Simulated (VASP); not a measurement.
A run of VASP 6.6.1:

Contents of POSCAR:

```
Ca3P2
1.0
    5.3100000000      0.0000000000      0.0000000000
    0.0000000000      5.3100000000      0.0000000000
    0.0000000000      0.0000000000      5.3100000000
Ca P
3 2
Direct
    0.0000000000      0.5000000000      0.5000000000
    0.5000000000      0.0000000000      0.5000000000
    0.5000000000      0.5000000000      0.0000000000
    0.0000000000      0.0000000000      0.0000000000
    0.5000000000      0.5000000000      0.5000000000
```

File INCAR.step1:

```
PREC     = Accurate       # precision mode
ENCUT    = 520            # plane-wave cutoff, eV
ISMEAR   = 0              # smearing method
SIGMA    = 0.01           # smearing width, eV
LREAL    = False          # projectors in reciprocal space
LASPH    = True           # aspherical terms in the spheres
NELM     = 100            # most SCF steps
NBANDS   = 28             # bands
GGA      = PE             # functional
ALGO     = Normal         # electronic algorithm
EDIFF    = 1E-4           # SCF threshold, eV
LWAVE    = True           # write WAVECAR
LCHARG   = False          # write CHGCAR
```

The input INCAR.step2:

```
PREC     = Accurate       # precision mode
ENCUT    = 520            # plane-wave cutoff, eV
EDIFF    = 1E-6           # SCF threshold, eV
ISMEAR   = 0              # smearing method
SIGMA    = 0.01           # smearing width, eV
LREAL    = False          # projectors in reciprocal space
LASPH    = True           # aspherical terms in the spheres
NELM     = 100            # most SCF steps
ALGO     = Normal         # electronic algorithm
ISIF     = 2              # what is computed and relaxed
LWAVE    = False          # write WAVECAR
LCHARG   = False          # write CHGCAR
METAGGA  = R2SCAN         # meta-GGA
LMIXTAU  = True         
NBANDS   = 28             # bands
ISTART   = 1
```

The input KPOINTS:

```
Automatic mesh
0
Gamma
  2 2 2
  0.5 0.5 0.5
```

Potentials or basis: VASP PAW PBE potentials, release 64 (Ca_sv, P).

Run with:

```console
$ cat potpaw_PBE.64/Ca_sv/POTCAR potpaw_PBE.64/P/POTCAR > POTCAR
$ cp INCAR.step1 INCAR
$ mpirun -np 1 vasp_std > vasp.out
$ cp INCAR.step2 INCAR
$ mpirun -np 1 vasp_std > vasp.out
```

Hardware: 1 thread of Intel(R) Xeon(R) Platinum 8488C (Sapphire Rapids), with other jobs on the host.

Task: Estimate the wall time of this run.

Result: Run time: 32 s on 1 thread of Intel(R) Xeon(R) Platinum 8488C (Sapphire Rapids), with other jobs on the host, peak memory 0.24 GiB. Counts: scf iterations 11, k points 1.
